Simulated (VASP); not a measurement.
# RbCaH3 (P4/mmm) in VASP: notebook

Runs on RbCaH3. Level: r2SCAN. Tasks: single point.

All numbers are computed with VASP 6.6.1; they aren't measurements. Logs are shortened: lines on timing, memory, paths and dates and some standing lists are left out, and cuts for length are marked.

## Step 1: The cell of the first run

Symmetry: P4/mmm, No. 123, tetragonal system. Conventional cell: a = 4.279 Å, b = 4.279 Å, c = 5.135 Å, α = 90.00°, β = 90.00°, γ = 90.00°. Rb (site symmetry 4/mmm) has 12 H at 3.03 to 3.34 Å and 8 Ca at 3.97 Å within 4.0 Å. Within 2.8 Å of Ca (site symmetry 4/mmm) lie 6 H at 2.14 to 2.57 Å. Within 2.8 Å of H (site symmetry mmm) lie 2 Ca at 2.14 Å. Within 3.4 Å of H (site symmetry 4/mmm) lie 2 Ca at 2.57 Å and 4 Rb at 3.03 Å and 8 H at 3.34 Å.

## Step 2: Single point, r2SCAN

File POSCAR:

```
RbCaH3
1.0
    4.2788908233      0.0000000000      0.0000000000
    0.0000000000      4.2788908233      0.0000000000
    0.0000000000      0.0000000000      5.1346689880
Rb Ca H
1 1 3
Direct
    0.0000000000      0.0000000000      0.0000000000
    0.5000000000      0.5000000000      0.5000000000
    0.0000000000      0.5000000000      0.5000000000
    0.5000000000      0.0000000000      0.5000000000
    0.5000000000      0.5000000000      0.0000000000
```

File INCAR.step1:

```
SYSTEM = RbCaH3
ALGO = Normal
EDIFF = 1E-4
ENCUT = 520
GGA = PE
ISMEAR = 0
LASPH = .True.
LCHARG = .False.
LREAL = .False.
LWAVE = .True.
NBANDS = 19
NELM = 80
PREC = Accurate
SIGMA = 0.05
```

File INCAR.step2:

```
SYSTEM = RbCaH3
ALGO = Normal
EDIFF = 1E-6
ENCUT = 520
ISIF = 2
ISMEAR = 0
ISTART = 1
LASPH = .True.
LCHARG = .True.
LELF = .True.
LMIXTAU = .True.
LREAL = .False.
LVHAR = .True.
LWAVE = .False.
METAGGA = R2SCAN
NBANDS = 19
NELM = 80
PREC = Accurate
SIGMA = 0.05
```

File KPOINTS:

```
k-points
0
Gamma
  6 6 6
  0 0 0
```

Potentials or basis: VASP PAW PBE potentials, release 64 (Rb_sv, Ca_sv, H).

On the command line:

```sh
$ cat potpaw_PBE.64/Rb_sv/POTCAR potpaw_PBE.64/Ca_sv/POTCAR potpaw_PBE.64/H/POTCAR > POTCAR
$ cp INCAR.step1 INCAR
$ mpirun -np 1 vasp_std > vasp.out
$ cp INCAR.step2 INCAR
$ mpirun -np 1 vasp_std > vasp.out
```

OUTCAR:

```text
SYSTEM = RbCaH3
   EDIFF = 1E-6
   ENCUT = 520
   ISIF = 2
   ISMEAR = 0
   ISTART = 1
   LASPH = .True.
   LREAL = .False.
   METAGGA = R2SCAN
   NELM = 80
   PREC = Accurate

 ion  position               nearest neighbor table
   1  0.000  0.000  0.000-   5 3.03   5 3.03   5 3.03   5 3.03   4 3.34   3 3.34   4 3.34   3 3.34
                             4 3.34   3 3.34   4 3.34   3 3.34   2 3.97   2 3.97   2 3.97   2 3.97
   2  0.500  0.500  0.500-   1 3.97   1 3.97   1 3.97   1 3.97   1 3.97   1 3.97   1 3.97   1 3.97

   3  0.000  0.500  0.500-   1 3.34   1 3.34   1 3.34   1 3.34
   4  0.500  0.000  0.500-   1 3.34   1 3.34   1 3.34   1 3.34
   5  0.500  0.500  0.000-   1 3.03   1 3.03   1 3.03   1 3.03

  LATTYP: Found a simple tetragonal cell.
 ALAT       =     4.2788908233
 C/A-ratio  =     1.2000000000

  Lattice vectors:

 A1 = (   4.2788908233,   0.0000000000,   0.0000000000)
 A2 = (   0.0000000000,   4.2788908233,   0.0000000000)
 A3 = (   0.0000000000,   0.0000000000,   5.1346689880)

Analysis of symmetry for initial positions (statically):
=====================================================================
 Subroutine PRICEL returns:
 Original cell was already a primitive cell.

 Routine SETGRP: Setting up the symmetry group for a
 simple tetragonal supercell.

 Subroutine GETGRP returns: Found 16 space group operations
 (whereof 16 operations were pure point group operations)
 out of a pool of 16 trial point group operations.

The static configuration has the point symmetry D_4h.

Analysis of symmetry for dynamics (positions and initial velocities):
=====================================================================
 Subroutine PRICEL returns:
 Original cell was already a primitive cell.

 Routine SETGRP: Setting up the symmetry group for a
 simple tetragonal supercell.

 Subroutine GETGRP returns: Found 16 space group operations
 (whereof 16 operations were pure point group operations)
 out of a pool of 16 trial point group operations.

The dynamic configuration has the point symmetry D_4h.

 Subroutine INISYM returns: Found 16 space group operations
 (whereof 16 operations are pure point group operations),
 and found     1 'primitive' translations

----------------------------------------------------------------------------------------
[... 98 lines left out ...]
   NELM   =     80;   NELMIN=  2; NELMDL=  0     # of ELM steps
   EDIFF  = 0.1E-05   stopping-criterion for ELM
   LREAL  =      F    real-space projection
   EDIFFG = 0.1E-04   stopping-criterion for IOM
   NSW    =      0    number of steps for IOM
   IBRION =     -1    ionic relax: 0-MD 1-quasi-New 2-CG
   NFREE  =      0    steps in history (QN), initial steepest desc. (CG)
   ISIF   =      2    stress and relaxation
   ISYM   =      2    0-nonsym 1-usesym 2-fastsym
   POTIM  = 0.5000    time-step for ionic-motion
   TEBEG  =    0.0;   TEEND  =   0.0 temperature during run
   PSTRESS=    0.0 pullay stress
   NELECT =      22.0000    total number of electrons
   NUPDOWN=      -1.0000    fix difference up-down
   EMIN   =  10.00;   EMAX   =-10.00  energy-range for DOS
   EFERMI =   0.00;   METHOD = LEGACY
   ISMEAR =     0;   SIGMA  =   0.05  broadening in eV -4-tet -1-fermi 0-gaus
   EFERMI_NEDOS =   21; number of points for ismear=-14 and -15
   IALGO  =     38    algorithm
   IMIX   =      4    mixing-type and parameters
     AMIX     =   0.40;   BMIX     =  1.00
     AMIX_MAG =   1.60;   BMIX_MAG =  1.00
  volume/ion in A,a.u.               =      18.80       126.88
  Fermi-wavevector in a.u.,A,eV,Ry     =   1.008844  1.906439 13.847556  1.017767
  Thomas-Fermi vector in A             =   2.141736
   LORBIT       =      0    0 simple, 1 ext, 2 COOP (PROOUT), +10 PAW based schemes
   METAGGA = R2SCAN    functional components
   LHFCALC =     F    Hartree Fock is set to
   AEXX    =    0.0000 exact exchange contribution
   IVDW    =     0    specifies the selected vdW correction
   LEPSILON=     F    determine dielectric tensor
   LRPA    =     F    only Hartree local field effects (RPA)
 non-spin polarized calculation
 Gauss-broadening in eV      SIGMA  =   0.05
  energy-cutoff  :      520.00
  volume of cell :       94.01
 maximum number of plane-waves:      2576
 NGX is ok and might be reduce to    32
   NGX = 15   NGY = 15   NGZ = 19

 number of electron      21.9999997 magnetization

 Free energy of the ion-electron system (eV)
  ---------------------------------------------------
  ext. energy  EPLUGINS =         0.00000000
  ---------------------------------------------------
  free energy    TOTEN  =       -33.53568293 eV

  energy without entropy =      -33.53568293  energy(sigma->0) =      -33.53568293

 E-fermi :  -1.2216     XC(G=0):  -8.0858

 val. band max:       -1.4329928531   @ k =   0.5000   0.5000   0.0000
 cond. band min:       2.2006613726   @ k =   0.5000   0.5000   0.0000
 fundamental gap:      3.6336542257
 Fermi energy:        -1.2215920140

 k-point     1 :       0.0000    0.0000    0.0000
  band No.  band energies     occupation
      1     -41.4359      2.00000
      2     -27.7088      2.00000
      3     -21.6603      2.00000
      4     -21.5308      2.00000
      5     -21.5308      2.00000
      6     -11.2926      2.00000
[... 505 lines left out ...]
      6     -11.4372      2.00000
[... 11 lines left out ...]
     18       7.0594      0.00000
     19       7.5771      0.00000

 [... further k-points ...]

------------------------ aborting loop because EDIFF is reached ----------------------------------------

  FORCE on cell =-STRESS in cart. coord.  units (eV):
  Direction    XX          YY          ZZ          XY          YZ          ZX
  --------------------------------------------------------------------------------------
  -------------------------------------------------------------------------------------
  Total        1.6797965      1.6797965     -2.3141636      0.0000000      0.0000000      0.0000000
  in kB       28.6280918     28.6280918    -39.4393519      0.0000000      0.0000000      0.0000000
  external PRESSURE =       5.9389439 kB  Pullay stress =       0.0000000 kB

 VOLUME and BASIS-vectors are now :
 -----------------------------------------------------------------------------
  energy-cutoff  :      520.00
  volume of cell :       94.01
      direct lattice vectors                 reciprocal lattice vectors
     4.278890823  0.000000000  0.000000000     0.233705425  0.000000000  0.000000000
     0.000000000  4.278890823  0.000000000     0.000000000  0.233705425  0.000000000
     0.000000000  0.000000000  5.134668988     0.000000000  0.000000000  0.194754521

 POSITION                                       TOTAL-FORCE (eV/Angst)
 -----------------------------------------------------------------------------------
      0.00000      0.00000      0.00000         0.000000      0.000000      0.000000
      2.13945      2.13945      2.56733         0.000000      0.000000      0.000000
      0.00000      2.13945      2.56733         0.000000      0.000000      0.000000
      2.13945      0.00000      2.56733         0.000000      0.000000      0.000000
      2.13945      2.13945      0.00000         0.000000      0.000000      0.000000
 -----------------------------------------------------------------------------------
    total drift:                                0.000000      0.000000     -0.000000

  FREE ENERGIE OF THE ION-ELECTRON SYSTEM (eV)
  ---------------------------------------------------
  free  energy   TOTEN  =       -33.5356829277 eV

  energy  without entropy=      -33.5356829277  energy(sigma->0) =      -33.53568293
```

OUTCAR.step1:

```text
SYSTEM = RbCaH3
   EDIFF = 1E-4
   ENCUT = 520
   GGA = PE
   ISMEAR = 0
[... 764 lines left out ...]
      2.13945      2.13945      2.56733         0.000000      0.000000      0.000000
      0.00000      2.13945      2.56733         0.000000      0.000000      0.000000
      2.13945      0.00000      2.56733         0.000000      0.000000      0.000000
      2.13945      2.13945      0.00000         0.000000      0.000000      0.000000
 -----------------------------------------------------------------------------------
    total drift:                                0.000000      0.000000     -0.000000

  FREE ENERGIE OF THE ION-ELECTRON SYSTEM (eV)
  ---------------------------------------------------
  free  energy   TOTEN  =       -14.6981740071 eV

  energy  without entropy=      -14.6981740071  energy(sigma->0) =      -14.69817401
```

OSZICAR.step1:

```text
N       E                     dE             d eps       ncg     rms          rms(c)
DAV:   1     0.143088776231E+03    0.14309E+03   -0.10231E+04  1520   0.103E+03
DAV:   2    -0.676706838227E+01   -0.14986E+03   -0.14715E+03  1748   0.256E+02
DAV:   3    -0.160678243518E+02   -0.93008E+01   -0.92705E+01  2698   0.550E+01
DAV:   4    -0.163066847045E+02   -0.23886E+00   -0.23855E+00  2070   0.772E+00
DAV:   5    -0.163167688556E+02   -0.10084E-01   -0.10083E-01  2314   0.997E-01    0.699E+00
DAV:   6    -0.150714605104E+02    0.12453E+01   -0.10641E+00  1692   0.386E+00    0.370E+00
DAV:   7    -0.146831921375E+02    0.38827E+00   -0.14529E+00  1858   0.436E+00    0.120E+00
DAV:   8    -0.147016508835E+02   -0.18459E-01   -0.14739E-01  2035   0.179E+00    0.315E-01
DAV:   9    -0.146980522783E+02    0.35986E-02   -0.10740E-02  1896   0.497E-01    0.908E-02
DAV:  10    -0.146981977750E+02   -0.14550E-03   -0.24706E-03  2114   0.260E-01    0.551E-02
DAV:  11    -0.146981740071E+02    0.23768E-04   -0.32593E-04  1435   0.886E-02
   1 F= -.14698174E+02 E0= -.14698174E+02  d E =-.122035E-19
```

It took 3.3 min on 1 thread of Oxide Virtual Turin-like, shared host; peak memory 0.22 GiB.

What came out:

```yaml
Free_energy: -33.5357 eV
Pressure: 0.6 GPa
Band_gap_on_the_k_mesh: 3.63 eV, direct
```

Levels at points of the mesh, in eV from the valence-band top:
| k point | band 8 | band 9 | band 10 | band 11 | band 12 | band 13 | band 14 | band 15 |
| --- | --- | --- | --- | --- | --- | --- | --- | --- |
| (0.00, 0.00, 0.00) | -9.73 | -2.82 | -0.55 | -0.52 | 6.48 | 6.63 | 6.63 | 7.27 |
| (0.50, 0.00, 0.00) | -9.71 | -1.46 | -0.62 | -0.09 | 5.67 | 5.89 | 6.07 | 6.39 |
| (0.50, 0.50, 0.00) | -9.80 | -0.86 | 0.00 | 0.00 | 3.63 | 4.99 | 4.99 | 7.26 |
| (0.00, 0.00, 0.50) | -9.73 | -2.04 | -0.93 | -0.43 | 6.01 | 6.40 | 6.60 | 6.60 |
| (0.50, 0.00, 0.50) | -9.70 | -1.39 | -0.20 | -0.03 | 3.66 | 5.67 | 5.97 | 6.07 |
| (0.50, 0.50, 0.50) | -9.85 | -0.39 | -0.17 | -0.17 | 4.52 | 5.08 | 5.08 | 6.12 |

Caveat: the PAW data sets were made with another functional, which shifts forces and pressure a little. A k mesh can miss the band edges.

## Step 3: Single point, r2SCAN

POSCAR, as its differences from that of step 2:

```diff
@@ -2,5 +2,5 @@
 1.0
-    4.2788908233      0.0000000000      0.0000000000
-    0.0000000000      4.2788908233      0.0000000000
-    0.0000000000      0.0000000000      5.1346689880
+    4.9396186306      0.0000000000      0.0000000000
+    0.0000000000      4.9396186306      0.0000000000
+    0.0000000000      0.0000000000      3.8529025319
 Rb Ca H
```

INCAR.step1, as its differences from that of step 2:

```diff
@@ -11,3 +11,3 @@
 NBANDS = 19
-NELM = 80
+NELM = 60
 PREC = Accurate
```

INCAR.step2, as its differences from that of step 2:

```diff
@@ -16,3 +16,3 @@
 NBANDS = 19
-NELM = 80
+NELM = 60
 PREC = Accurate
```

KPOINTS is that of step 2.

Potentials or basis: VASP PAW PBE potentials, release 64 (Rb_sv, Ca_sv, H).

On the command line:

```sh
$ cat potpaw_PBE.64/Rb_sv/POTCAR potpaw_PBE.64/Ca_sv/POTCAR potpaw_PBE.64/H/POTCAR > POTCAR
$ cp INCAR.step1 INCAR
$ mpirun -np 1 vasp_std > vasp.out
$ cp INCAR.step2 INCAR
$ mpirun -np 1 vasp_std > vasp.out
```

Run time: 4.7 min. Hardware: 1 thread of Oxide Virtual Turin-like, shared host; peak memory 0.23 GiB.

It converged, with:

* Free energy: -33.1668 eV
* Pressure: 1.6 GPa
* Band gap on the k mesh: 3.54 eV, indirect (least direct gap 3.54 eV)

Stress tensor (GPa, compression positive):
```
-3.14  0.00  0.00
 0.00 -3.14  0.00
 0.00  0.00 11.07
```

Levels at points of the mesh, in eV from the valence-band top:
| k point | band 8 | band 9 | band 10 | band 11 | band 12 | band 13 | band 14 | band 15 |
| --- | --- | --- | --- | --- | --- | --- | --- | --- |
| (0.00, 0.00, 0.00) | -9.82 | -3.00 | -0.83 | -0.63 | 5.96 | 6.80 | 6.80 | 6.87 |
| (0.50, 0.00, 0.00) | -9.82 | -2.24 | -1.01 | -0.47 | 5.79 | 5.89 | 6.01 | 6.10 |
| (0.50, 0.50, 0.00) | -9.81 | -2.07 | -0.37 | -0.37 | 3.54 | 4.98 | 6.57 | 6.67 |
| (0.00, 0.00, 0.50) | -9.95 | -1.03 | -0.35 | -0.03 | 5.47 | 5.47 | 6.10 | 6.10 |
| (0.50, 0.00, 0.50) | -9.94 | -0.94 | 0.00 | 0.00 | 3.54 | 4.98 | 5.15 | 6.28 |
| (0.50, 0.50, 0.50) | -10.01 | -0.35 | -0.35 | -0.05 | 4.48 | 4.48 | 5.38 | 5.98 |

Caveat: the PAW data sets were made with another functional, which shifts forces and pressure a little. A k mesh can miss the band edges.

## Step 4: Single point, r2SCAN

POSCAR, as its differences from that of step 3:

```diff
@@ -2,5 +2,5 @@
 1.0
-    4.9396186306      0.0000000000      0.0000000000
-    0.0000000000      4.9396186306      0.0000000000
-    0.0000000000      0.0000000000      3.8529025319
+    4.1662357072      0.0000000000      0.0000000000
+    0.0000000000      4.1662357072      0.0000000000
+    0.0000000000      0.0000000000      5.4161064194
 Rb Ca H
```

File INCAR.step1:

```
PREC = Accurate
ENCUT = 520
ISMEAR = 0
SIGMA = 0.05
LREAL = False
LASPH = True
NELM = 80
NBANDS = 19
GGA = PE
ALGO = Normal
EDIFF = 1E-4
LWAVE = True
LCHARG = False
```

File INCAR.step2:

```
PREC = Accurate
ENCUT = 520
EDIFF = 1E-7
ISMEAR = 0
SIGMA = 0.05
LREAL = False
LASPH = True
NELM = 80
ALGO = Normal
ISIF = 2
LWAVE = False
LCHARG = False
METAGGA = R2SCAN
LMIXTAU = True
NBANDS = 19
ISTART = 1
```

File KPOINTS:

```
Automatic mesh
0
Gamma
  6 6 6
```

Potentials or basis: VASP PAW PBE potentials, release 64 (Rb_sv, Ca_sv, H).

On the command line:

```sh
$ cat potpaw_PBE.64/Rb_sv/POTCAR potpaw_PBE.64/Ca_sv/POTCAR potpaw_PBE.64/H/POTCAR > POTCAR
$ cp INCAR.step1 INCAR
$ mpirun -np 1 vasp_std > vasp.out
$ cp INCAR.step2 INCAR
$ mpirun -np 1 vasp_std > vasp.out
```

OUTCAR:

```text
PREC = Accurate
   ENCUT = 520
   EDIFF = 1E-7
   ISMEAR = 0
   LREAL = False
   LASPH = True
   NELM = 80
   ISIF = 2
   METAGGA = R2SCAN
   ISTART = 1

 ion  position               nearest neighbor table
   1  0.000  0.000  0.000-   5 2.95   5 2.95   5 2.95   5 2.95   2 4.00   2 4.00   2 4.00   2 4.00
                             2 4.00   2 4.00   2 4.00   2 4.00
   2  0.500  0.500  0.500-   1 4.00   1 4.00   1 4.00   1 4.00   1 4.00   1 4.00   1 4.00   1 4.00

   3  0.000  0.500  0.500-
   4  0.500  0.000  0.500-
   5  0.500  0.500  0.000-   1 2.95   1 2.95   1 2.95   1 2.95

  LATTYP: Found a simple tetragonal cell.
 ALAT       =     4.1662357072
 C/A-ratio  =     1.3000000000

  Lattice vectors:

 A1 = (   4.1662357072,   0.0000000000,   0.0000000000)
 A2 = (   0.0000000000,   4.1662357072,   0.0000000000)
 A3 = (   0.0000000000,   0.0000000000,   5.4161064194)

Analysis of symmetry for initial positions (statically):
=====================================================================
 Subroutine PRICEL returns:
[... 178 lines left out ...]
 E-fermi :  -1.0992     XC(G=0):  -8.0677

 val. band max:       -1.3274682826   @ k =   0.5000   0.5000   0.0000
 cond. band min:       2.2189430940   @ k =   0.5000   0.5000   0.0000
 fundamental gap:      3.5464113766
 Fermi energy:        -1.0991814984

 k-point     1 :       0.0000    0.0000    0.0000
  band No.  band energies     occupation
      1     -41.3390      2.00000
      2     -27.7146      2.00000
      3     -21.6078      2.00000
      4     -21.4205      2.00000
      5     -21.4205      2.00000
      6     -11.3304      2.00000
[... 505 lines left out ...]
      6     -11.4790      2.00000
[... 11 lines left out ...]
     18       7.0966      0.00000
     19       7.3695      0.00000

 [... further k-points ...]

------------------------ aborting loop because EDIFF is reached ----------------------------------------

  FORCE on cell =-STRESS in cart. coord.  units (eV):
  Direction    XX          YY          ZZ          XY          YZ          ZX
  --------------------------------------------------------------------------------------
  -------------------------------------------------------------------------------------
  Total        2.8442473      2.8442473     -2.6897948      0.0000000     -0.0000000      0.0000000
  in kB       48.4733542     48.4733542    -45.8410837      0.0000000     -0.0000000      0.0000000
  external PRESSURE =      17.0352083 kB  Pullay stress =       0.0000000 kB

 VOLUME and BASIS-vectors are now :
 -----------------------------------------------------------------------------
  energy-cutoff  :      520.00
  volume of cell :       94.01
      direct lattice vectors                 reciprocal lattice vectors
     4.166235707  0.000000000  0.000000000     0.240024826  0.000000000  0.000000000
     0.000000000  4.166235707  0.000000000     0.000000000  0.240024826  0.000000000
     0.000000000  0.000000000  5.416106419     0.000000000  0.000000000  0.184634481

 POSITION                                       TOTAL-FORCE (eV/Angst)
 -----------------------------------------------------------------------------------
      0.00000      0.00000      0.00000         0.000000      0.000000      0.000000
      2.08312      2.08312      2.70805         0.000000      0.000000      0.000000
      0.00000      2.08312      2.70805         0.000000      0.000000      0.000000
      2.08312      0.00000      2.70805         0.000000      0.000000      0.000000
      2.08312      2.08312      0.00000         0.000000      0.000000      0.000000
 -----------------------------------------------------------------------------------
    total drift:                                0.000000      0.000000     -0.000000

  FREE ENERGIE OF THE ION-ELECTRON SYSTEM (eV)
  ---------------------------------------------------
  free  energy   TOTEN  =       -33.2815112744 eV

  energy  without entropy=      -33.2815112744  energy(sigma->0) =      -33.28151127
```

OUTCAR.step1:

```text
PREC = Accurate
   ENCUT = 520
   ISMEAR = 0
   LREAL = False
   LASPH = True
[... 763 lines left out ...]
      2.08312      2.08312      2.70805         0.000000      0.000000      0.000000
      0.00000      2.08312      2.70805         0.000000      0.000000      0.000000
      2.08312      0.00000      2.70805         0.000000      0.000000      0.000000
      2.08312      2.08312      0.00000         0.000000      0.000000      0.000000
 -----------------------------------------------------------------------------------
    total drift:                                0.000000      0.000000     -0.000000

  FREE ENERGIE OF THE ION-ELECTRON SYSTEM (eV)
  ---------------------------------------------------
  free  energy   TOTEN  =       -14.4629996423 eV

  energy  without entropy=      -14.4629996423  energy(sigma->0) =      -14.46299964
```

Run time: 3.7 min. Hardware: 1 thread of Oxide Virtual Turin-like, shared host; peak memory 0.22 GiB.

What came out:

```yaml
Free_energy: -33.2815 eV
Pressure: 1.7 GPa
Band_gap_on_the_k_mesh: 3.55 eV, direct
```

Caveat: the PAW data sets were made with another functional, which shifts forces and pressure a little. A k mesh can miss the band edges.

(Continued in part 2 of 2.)
